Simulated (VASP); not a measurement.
# BaHI (P4/nmm) in VASP: further runs

Runs on BaHI. Level: r2SCAN. Tasks: single point.

Program: VASP 6.6.1. These are calculated values, not measurements. Logs are shortened: lines on timing, memory, paths and dates and some standing lists are left out, and cuts for length are marked.

## (1) The cell of the first run

The structure is tetragonal, space group P4/nmm (No. 129). Conventional cell: a = 4.773 Å, b = 4.773 Å, c = 7.860 Å, α = 90.00°, β = 90.00°, γ = 90.00°. Within 3.7 Å of Ba (site symmetry 4mm) lie 4 H at 2.74 Å and 4 I at 3.62 Å. Within 3.6 Å of H (site symmetry -4m2) lie 4 Ba at 2.74 Å and 4 H at 3.38 Å and 4 I at 3.58 Å. I (site symmetry 4mm) has 4 H at 3.58 Å and 6 Ba at 3.62 to 4.01 Å and 8 I at 4.22 to 4.77 Å within 4.8 Å.

## (2) Single point, r2SCAN

POSCAR

```
BaHI
1.0
    4.7734029600      0.0000000000      0.0000000000
    0.0000000000      4.7734029600      0.0000000000
    0.0000000000      0.0000000000      7.8600025000
Ba H I
2 2 2
Direct
    0.0000000000      0.5000000000      0.1717059454
    0.5000000000      0.0000000000      0.8282940546
    0.0000000000      0.0000000000      0.0000000000
    0.5000000000      0.5000000000      0.0000000000
    0.0000000000      0.5000000000      0.6612783698
    0.5000000000      0.0000000000      0.3387216302
```

INCAR.step1

```
SYSTEM = BaHI
ALGO = Normal
EDIFF = 1E-4
ENCUT = 520
GGA = PE
ISMEAR = -1
LASPH = .TRUE.
LCHARG = .FALSE.
LREAL = .FALSE.
LWAVE = .TRUE.
NBANDS = 27
NELM = 60
PREC = Accurate
SIGMA = 0.02
```

INCAR.step2

```
SYSTEM = BaHI
ALGO = Normal
EDIFF = 1E-6
ENCUT = 520
ISIF = 2
ISMEAR = -1
ISTART = 1
LASPH = .TRUE.
LCHARG = .TRUE.
LELF = .TRUE.
LMIXTAU = .TRUE.
LREAL = .FALSE.
LVHAR = .TRUE.
LWAVE = .FALSE.
METAGGA = R2SCAN
NBANDS = 27
NELM = 60
PREC = Accurate
SIGMA = 0.02
```

KPOINTS

```
k-points
0
G
  6 6 4
  0 0 0
```

Potentials or basis: VASP PAW PBE potentials, release 64 (Ba_sv, H, I).

On the command line:

```
> cat potpaw_PBE.64/Ba_sv/POTCAR potpaw_PBE.64/H/POTCAR potpaw_PBE.64/I/POTCAR > POTCAR
> cp INCAR.step1 INCAR
> mpirun -np 1 vasp_std > vasp.out
> cp INCAR.step2 INCAR
> mpirun -np 1 vasp_std > vasp.out
```

OUTCAR:

```text
SYSTEM = BaHI
   EDIFF = 1E-6
   ENCUT = 520
   ISIF = 2
   ISMEAR = -1
   ISTART = 1
   LASPH = .TRUE.
   LREAL = .FALSE.
   METAGGA = R2SCAN
   NELM = 60
   PREC = Accurate

 ion  position               nearest neighbor table
   1  0.000  0.500  0.172-   3 2.74   4 2.74   3 2.74   4 2.74   6 3.62   6 3.62   6 3.62   6 3.62
                             5 3.85   5 4.01   2 4.32   2 4.32   2 4.32   2 4.32
   2  0.500  0.000  0.828-   3 2.74   4 2.74   4 2.74   3 2.74   5 3.62   5 3.62   5 3.62   5 3.62
                             6 3.85   6 4.01   1 4.32   1 4.32   1 4.32   1 4.32
   3  0.000  0.000  0.000-   1 2.74   2 2.74   1 2.74   2 2.74
   4  0.500  0.500  0.000-   1 2.74   2 2.74   2 2.74   1 2.74
   5  0.000  0.500  0.661-   2 3.62   2 3.62   2 3.62   2 3.62   1 3.85   1 4.01
   6  0.500  0.000  0.339-   1 3.62   1 3.62   1 3.62   1 3.62   2 3.85   2 4.01

  LATTYP: Found a simple tetragonal cell.
 ALAT       =     4.7734029600
 C/A-ratio  =     1.6466245498

  Lattice vectors:

 A1 = (   4.7734029600,   0.0000000000,   0.0000000000)
 A2 = (   0.0000000000,   4.7734029600,   0.0000000000)
 A3 = (   0.0000000000,   0.0000000000,   7.8600025000)

Analysis of symmetry for initial positions (statically):
=====================================================================
 Subroutine PRICEL returns:
 Original cell was already a primitive cell.

 Routine SETGRP: Setting up the symmetry group for a
 simple tetragonal supercell.

 Subroutine GETGRP returns: Found 16 space group operations
 (whereof  8 operations were pure point group operations)
 out of a pool of 16 trial point group operations.

The static configuration has the point symmetry D_2d.
 The point group associated with its full space group is D_4h.

Analysis of symmetry for dynamics (positions and initial velocities):
=====================================================================
 Subroutine PRICEL returns:
 Original cell was already a primitive cell.

 Routine SETGRP: Setting up the symmetry group for a
 simple tetragonal supercell.

 Subroutine GETGRP returns: Found 16 space group operations
 (whereof  8 operations were pure point group operations)
 out of a pool of 16 trial point group operations.

The dynamic configuration has the point symmetry D_2d.
 The point group associated with its full space group is D_4h.

 Subroutine INISYM returns: Found 16 space group operations
 (whereof  8 operations are pure point group operations),
 and found     1 'primitive' translations

----------------------------------------------------------------------------------------

                                     Primitive cell

  volume of cell :     179.0931

  direct lattice vectors                    reciprocal lattice vectors
     4.773402960  0.000000000  0.000000000     0.209494151  0.000000000  0.000000000
     0.000000000  4.773402960  0.000000000     0.000000000  0.209494151  0.000000000
     0.000000000  0.000000000  7.860002500     0.000000000  0.000000000  0.127226423

  length of vectors
     4.773402960  4.773402960  7.860002500     0.209494151  0.209494151  0.127226423

  position of ions in fractional coordinates (direct lattice)
     0.000000000  0.500000000  0.171705945
     0.500000000  0.000000000  0.828294055
     0.000000000  0.000000000  0.000000000
     0.500000000  0.500000000  0.000000000
     0.000000000  0.500000000  0.661278370
     0.500000000  0.000000000  0.338721630

  ion indices of the primitive-cell ions
   primitive index   ion index
                 1           1
                 2           2
                 3           3
                 4           4
                 5           5
                 6           6

----------------------------------------------------------------------------------------

 KPOINTS: k-points

Automatic generation of k-mesh.
 Grid dimensions read from file:
 generate k-points for:    6    6    4

 Generating k-lattice:

  Cartesian coordinates                     Fractional coordinates (reciprocal lattice)
     0.034915692  0.000000000  0.000000000     0.166666667  0.000000000  0.000000000
     0.000000000  0.034915692  0.000000000     0.000000000  0.166666667  0.000000000
     0.000000000  0.000000000  0.031806606     0.000000000  0.000000000  0.250000000

  Length of vectors
     0.034915692  0.034915692  0.031806606

  Shift w.r.t. Gamma in fractional coordinates (k-lattice)
     0.000000000  0.000000000  0.000000000

 Subroutine IBZKPT returns following result:
 ===========================================

 Found     30 irreducible k-points:

 Following reciprocal coordinates:
            Coordinates               Weight
  0.000000  0.000000  0.000000      1.000000
  0.166667  0.000000  0.000000      4.000000
  0.333333  0.000000  0.000000      4.000000
  0.500000  0.000000  0.000000      2.000000
  0.166667  0.166667  0.000000      4.000000
  0.333333  0.166667  0.000000      8.000000
[... 16 lines left out ...]
  0.333333  0.000000  0.500000      4.000000
  0.500000  0.000000  0.500000      2.000000
 [... further k-points ...]
   k-points           NKPTS =     30   k-points in BZ     NKDIM =     30   number of bands    NBANDS=     27
   number of dos      NEDOS =    301   number of ions     NIONS =      6
   total plane-waves  NPLWV =  77760
   dimension x,y,z NGX =    36 NGY =   36 NGZ =   60
   dimension x,y,z NGXF=    72 NGYF=   72 NGZF=  120
   ions per type =               2   2   2
   NGX,Y,Z   is equivalent  to a cutoff of  12.54, 12.54, 12.69 a.u.
   NGXF,Y,Z  is equivalent  to a cutoff of  25.08, 25.08, 25.38 a.u.
 SYSTEM =  BaHI
   PREC   = accura    normal or accurate (medium, high low for compatibility)
   ISTART =      1    job   : 0-new  1-cont  2-samecut
   ICHARG =      0    charge: 1-file 2-atom 10-const
   ISPIN  =      1    spin polarized calculation?
   LNONCOLLINEAR =      F non collinear calculations
   LSORBIT =      F    spin-orbit coupling
   LASPH  =      T    aspherical Exc in radial PAW
   ENCUT  =  520.0 eV  38.22 Ry    6.18 a.u.   8.88  8.88 14.61*2*pi/ulx,y,z
   NELM   =     60;   NELMIN=  2; NELMDL=  0     # of ELM steps
   EDIFF  = 0.1E-05   stopping-criterion for ELM
   LREAL  =      F    real-space projection
   EDIFFG = 0.1E-04   stopping-criterion for IOM
   NSW    =      0    number of steps for IOM
   IBRION =     -1    ionic relax: 0-MD 1-quasi-New 2-CG
   NFREE  =      0    steps in history (QN), initial steepest desc. (CG)
   ISIF   =      2    stress and relaxation
   ISYM   =      2    0-nonsym 1-usesym 2-fastsym
   POTIM  = 0.5000    time-step for ionic-motion
   TEBEG  =    0.0;   TEEND  =   0.0 temperature during run
   PSTRESS=    0.0 pullay stress
   NELECT =      36.0000    total number of electrons
   NUPDOWN=      -1.0000    fix difference up-down
   EMIN   =  10.00;   EMAX   =-10.00  energy-range for DOS
   EFERMI =   0.00;   METHOD = LEGACY
   ISMEAR =    -1;   SIGMA  =   0.02  broadening in eV -4-tet -1-fermi 0-gaus
   EFERMI_NEDOS =   21; number of points for ismear=-14 and -15
   IALGO  =     38    algorithm
   IMIX   =      4    mixing-type and parameters
     AMIX     =   0.40;   BMIX     =  1.00
     AMIX_MAG =   1.60;   BMIX_MAG =  1.00
  volume/ion in A,a.u.               =      29.85       201.43
  Fermi-wavevector in a.u.,A,eV,Ry     =   0.958994  1.812237 12.512872  0.919670
  Thomas-Fermi vector in A             =   2.088151
   LORBIT       =      0    0 simple, 1 ext, 2 COOP (PROOUT), +10 PAW based schemes
   METAGGA = R2SCAN    functional components
   LHFCALC =     F    Hartree Fock is set to
   AEXX    =    0.0000 exact exchange contribution
   IVDW    =     0    specifies the selected vdW correction
   LEPSILON=     F    determine dielectric tensor
   LRPA    =     F    only Hartree local field effects (RPA)
 non-spin polarized calculation
  energy-cutoff  :      520.00
  volume of cell :      179.09
 maximum number of plane-waves:      4848
 NGX is ok and might be reduce to    36
   NGX = 17   NGY = 17   NGZ = 29

 number of electron      35.9999999 magnetization

 Free energy of the ion-electron system (eV)
  ---------------------------------------------------
  ext. energy  EPLUGINS =         0.00000000
  ---------------------------------------------------
  free energy    TOTEN  =      -117.42841775 eV

  energy without entropy =     -117.42841775  energy(sigma->0) =     -117.42841775

 E-fermi :   2.1441     XC(G=0):  -8.7434

 val. band max:        1.6614110101   @ k =   0.0000   0.0000   0.5000
 cond. band min:       4.9004784084   @ k =   0.0000   0.0000   0.5000
 fundamental gap:      3.2390673982
 Fermi energy:         2.1441104644

 k-point     1 :       0.0000    0.0000    0.0000
  band No.  band energies     occupation
      1     -25.8337      2.00000
      2     -25.7885      2.00000
      3     -11.0314      2.00000
      4     -10.7068      2.00000
      5     -10.5978      2.00000
      6     -10.5978      2.00000
[... 19 lines left out ...]
     26       7.5067      0.00000
     27       7.5942      0.00000

 k-point     2 :       0.1667    0.0000    0.0000
  band No.  band energies     occupation
      1     -25.8288      2.00000
      2     -25.7896      2.00000
      3     -10.9956      2.00000
      4     -10.8820      2.00000
      5     -10.7024      2.00000
      6     -10.5815      2.00000
[... 19 lines left out ...]
     26       7.3495      0.00000
     27       7.7297      0.00000

 k-point     3 :       0.3333    0.0000    0.0000
  band No.  band energies     occupation
      1     -25.8168      2.00000
      2     -25.7941      2.00000
      3     -11.0724      2.00000
      4     -11.0407      2.00000
      5     -10.7867      2.00000
      6     -10.5412      2.00000
[... 594 lines left out ...]
      1     -25.8164      2.00000
      2     -25.7944      2.00000
      3     -11.2361      2.00000
      4     -11.0490      2.00000
      5     -10.6311      2.00000
      6     -10.5391      2.00000
[... 19 lines left out ...]
     26       7.8573      0.00000
     27       8.3618      0.00000

 k-point    24 :       0.5000    0.0000    0.5000
  band No.  band energies     occupation
      1     -25.8035      2.00000
      2     -25.8035      2.00000
      3     -11.2194      2.00000
      4     -11.2194      2.00000
      5     -10.5415      2.00000
      6     -10.5415      2.00000
[... 19 lines left out ...]
     26       7.5513      0.00000
     27       8.0338      0.00000

 [... further k-points ...]
[... 5 lines left out ...]
  --------------------------------------------------------------------------------------
  -------------------------------------------------------------------------------------
  Total       -0.2780217     -0.2780217     -0.1378377      0.0000000      0.0000000      0.0000000
  in kB       -2.4871979     -2.4871979     -1.2331037      0.0000000      0.0000000      0.0000000
  external PRESSURE =      -2.0691665 kB  Pullay stress =       0.0000000 kB

 VOLUME and BASIS-vectors are now :
 -----------------------------------------------------------------------------
  energy-cutoff  :      520.00
  volume of cell :      179.09
      direct lattice vectors                 reciprocal lattice vectors
     4.773402960  0.000000000  0.000000000     0.209494151  0.000000000  0.000000000
     0.000000000  4.773402960  0.000000000     0.000000000  0.209494151  0.000000000
     0.000000000  0.000000000  7.860002500     0.000000000  0.000000000  0.127226423

 POSITION                                       TOTAL-FORCE (eV/Angst)
 -----------------------------------------------------------------------------------
      0.00000      2.38670      1.34961        -0.000000      0.000000      0.019907
      2.38670      0.00000      6.51039         0.000000     -0.000000     -0.019907
      0.00000      0.00000      0.00000         0.000000      0.000000     -0.000000
      2.38670      2.38670      0.00000         0.000000     -0.000000     -0.000000
      0.00000      2.38670      5.19765         0.000000      0.000000     -0.026975
      2.38670      0.00000      2.66235        -0.000000     -0.000000      0.026975
 -----------------------------------------------------------------------------------
    total drift:                                0.000000      0.000000      0.000000

  FREE ENERGIE OF THE ION-ELECTRON SYSTEM (eV)
  ---------------------------------------------------
  free  energy   TOTEN  =      -117.4284177544 eV

  energy  without entropy=     -117.4284177544  energy(sigma->0) =     -117.42841775
```

Run time: 3.6 min. Hardware: 1 thread of Intel Xeon 6975P-C (Granite Rapids), shared host; peak memory 0.38 GiB.

Results:

```yaml
Free_energy: -117.4284 eV
Pressure: -0.2 GPa
Largest_force: 0.027 eV/Å
Band_gap_on_the_k_mesh: 3.24 eV
```

Forces on the atoms (eV/Å):
```
Ba   0.000  0.000  0.020
Ba   0.000  0.000 -0.020
H    0.000  0.000  0.000
H    0.000  0.000  0.000
I    0.000  0.000 -0.027
I    0.000  0.000  0.027
```

Caveat: the PAW data sets were made with another functional, which shifts forces and pressure a little; spin-orbit coupling is left out, which moves the levels of the heavy elements.

(Part 1 of 2 ends here.)
